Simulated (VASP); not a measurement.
# TePd (P6_3/mmc) in VASP: notebook, part 2 of 2

VASP 6.6.1.

## (4) Single point, r2SCAN

The input, POSCAR:

```
TePd
1.0
    4.1520982337      0.0000000000      0.0000000000
   -2.0760491169      3.5958225494      0.0000000000
    0.0000000000      0.0000000000      5.6719000000
Te Pd
2 2
Direct
    0.3333333333      0.6666666667      0.2500000000
    0.6666666667      0.3333333333      0.7500000000
    0.0000000000      0.0000000000      0.0000000000
    0.0000000000      0.0000000000      0.5000000000
```

The input, INCAR.step1:

```
SYSTEM = TePd
  PREC = Accurate
  ENCUT = 520
  ISMEAR = 0
  SIGMA = 0.1
  LREAL = .FALSE.
  LASPH = .TRUE.
  NELM = 100
  NBANDS = 24
  GGA = PE
  ALGO = Normal
  EDIFF = 1E-4
  LWAVE = .TRUE.
  LCHARG = .FALSE.
```

The input, INCAR.step2:

```
SYSTEM = TePd
  PREC = Accurate
  ENCUT = 520
  EDIFF = 1E-6
  ISMEAR = 0
  SIGMA = 0.1
  LREAL = .FALSE.
  LASPH = .TRUE.
  NELM = 100
  ALGO = Normal
  ISIF = 2
  LWAVE = .FALSE.
  LCHARG = .FALSE.
  METAGGA = R2SCAN
  LMIXTAU = .TRUE.
  NBANDS = 24
  ISTART = 1
```

The input, KPOINTS:

```
regular mesh
0
G
  15 15 8
  0 0 0
```

Potentials or basis: VASP PAW PBE potentials, release 64 (Te, Pd).

Command:

```console
> cat potpaw_PBE.64/Te/POTCAR potpaw_PBE.64/Pd/POTCAR > POTCAR
> cp INCAR.step1 INCAR
> mpirun -np 1 vasp_std > vasp.out
> cp INCAR.step2 INCAR
> mpirun -np 1 vasp_std > vasp.out
```

OUTCAR:

```text
SYSTEM = TePd
   PREC = Accurate
   ENCUT = 520
   EDIFF = 1E-6
   ISMEAR = 0
   LREAL = .FALSE.
   LASPH = .TRUE.
   NELM = 100
   ISIF = 2
   METAGGA = R2SCAN
   ISTART = 1

 ion  position               nearest neighbor table
   1  0.333  0.667  0.250-   3 2.79   4 2.79   3 2.79   4 2.79   3 2.79   4 2.79
   2  0.667  0.333  0.750-   3 2.79   4 2.79   3 2.79   4 2.79   3 2.79   4 2.79
   3  0.000  0.000  0.000-   1 2.79   2 2.79   2 2.79   1 2.79   2 2.79   1 2.79   4 2.84   4 2.84

   4  0.000  0.000  0.500-   1 2.79   2 2.79   2 2.79   1 2.79   2 2.79   1 2.79   3 2.84   3 2.84

  LATTYP: Found a hexagonal cell.
[... 851 lines left out ...]
  --------------------------------------------------------------------------------------
  -------------------------------------------------------------------------------------
  Total        1.5585610      1.5585610      1.6585819     -0.0000000     -0.0000000      0.0000000
  in kB       29.4876356     29.4876356     31.3800101     -0.0000000     -0.0000000      0.0000000
  external PRESSURE =      30.1184271 kB  Pullay stress =       0.0000000 kB

 VOLUME and BASIS-vectors are now :
 -----------------------------------------------------------------------------
  energy-cutoff  :      520.00
  volume of cell :       84.68
      direct lattice vectors                 reciprocal lattice vectors
     4.152098234  0.000000000  0.000000000     0.240842086  0.139050243  0.000000000
    -2.076049117  3.595822549  0.000000000     0.000000000  0.278100486  0.000000000
     0.000000000  0.000000000  5.671900000     0.000000000  0.000000000  0.176307763

 POSITION                                       TOTAL-FORCE (eV/Angst)
 -----------------------------------------------------------------------------------
     -0.00000      2.39722      1.41797        -0.000000      0.000000      0.000000
      2.07605      1.19861      4.25392         0.000000     -0.000000      0.000000
      0.00000      0.00000      0.00000        -0.000000      0.000000      0.000000
      0.00000      0.00000      2.83595        -0.000000      0.000000      0.000000
 -----------------------------------------------------------------------------------
    total drift:                               -0.000000      0.000000      0.000000

  FREE ENERGIE OF THE ION-ELECTRON SYSTEM (eV)
  ---------------------------------------------------
  free  energy   TOTEN  =       -98.1523052610 eV

  energy  without entropy=      -98.1412930564  energy(sigma->0) =      -98.14679916
```

OUTCAR.step1:

```text
SYSTEM = TePd
   PREC = Accurate
   ENCUT = 520
   ISMEAR = 0
   LREAL = .FALSE.
   LASPH = .TRUE.
   NELM = 100
[... 880 lines left out ...]
      2.07605      1.19861      4.25392         0.000000      0.000000      0.000000
      0.00000      0.00000      0.00000         0.000000      0.000000      0.000000
      0.00000      0.00000      2.83595         0.000000      0.000000      0.000000
 -----------------------------------------------------------------------------------
    total drift:                               -0.000000      0.000000      0.000000

  FREE ENERGIE OF THE ION-ELECTRON SYSTEM (eV)
  ---------------------------------------------------
  free  energy   TOTEN  =       -18.1040450883 eV

  energy  without entropy=      -18.0931586116  energy(sigma->0) =      -18.09860185
```

OSZICAR.step1:

```text
N       E                     dE             d eps       ncg     rms          rms(c)
DAV:   1     0.171192530699E+03    0.17119E+03   -0.13844E+04  6488   0.118E+03
DAV:   2    -0.116489353869E+02   -0.18284E+03   -0.17059E+03  7648   0.244E+02
DAV:   3    -0.182142650126E+02   -0.65653E+01   -0.64823E+01  7984   0.464E+01
DAV:   4    -0.183039541657E+02   -0.89689E-01   -0.89665E-01  7616   0.570E+00
DAV:   5    -0.183061213273E+02   -0.21672E-02   -0.21671E-02  8200   0.859E-01    0.152E+01
DAV:   6    -0.181559132377E+02    0.15021E+00   -0.30300E-01  7000   0.491E+00    0.903E+00
DAV:   7    -0.181255641590E+02    0.30349E-01   -0.14224E-01  6784   0.325E+00    0.164E+00
DAV:   8    -0.181044378341E+02    0.21126E-01   -0.84495E-02  6824   0.289E+00    0.917E-01
DAV:   9    -0.181046533462E+02   -0.21551E-03   -0.33588E-03  7984   0.319E-01    0.710E-01
DAV:  10    -0.181042950740E+02    0.35827E-03   -0.45501E-03  6824   0.519E-01    0.257E-01
DAV:  11    -0.181040605611E+02    0.23451E-03   -0.33772E-04  6656   0.192E-01    0.213E-01
DAV:  12    -0.181040450883E+02    0.15473E-04   -0.64805E-05  3600   0.468E-02
   1 F= -.18104045E+02 E0= -.18098602E+02  d E =-.108865E-01
```

Wall time 12 min (1 thread of Intel Xeon Platinum 8124M at 3.00GHz (Skylake/Cascade Lake), shared host); peak memory 0.39 GiB.

What came out:

* Free energy: -98.1523 eV
* Pressure: 3.0 GPa
* Band gap on the k mesh: zero (bands 16 and 17 overlap by 1.41 eV)

Caveat: the cell stands under pressure; the PAW data sets were made with another functional, which shifts forces and pressure a little; spin-orbit coupling is left out, which moves the levels of the heavy elements.

## (5) The runs side by side

```tsv
k mesh	gap on the mesh (eV)	pressure (GPa)
12 × 12 × 8	none	3.0
6 × 6 × 4	none	2.9
15 × 15 × 8	none	3.0
```

Alike in all rows: task single point; level r2SCAN; potentials or basis VASP PAW PBE potentials, release 64 (Te, Pd); no spin polarisation; cell as given; cutoff (eV) 520; smearing gaussian 0.1 eV.

Caveats: the PAW data sets were made with another functional, which shifts forces and pressure a little; spin-orbit coupling is left out, which moves the levels of the heavy elements; the cell stands under pressure (at least some runs).

Absolute energies hang on the potentials; compare differences alone.
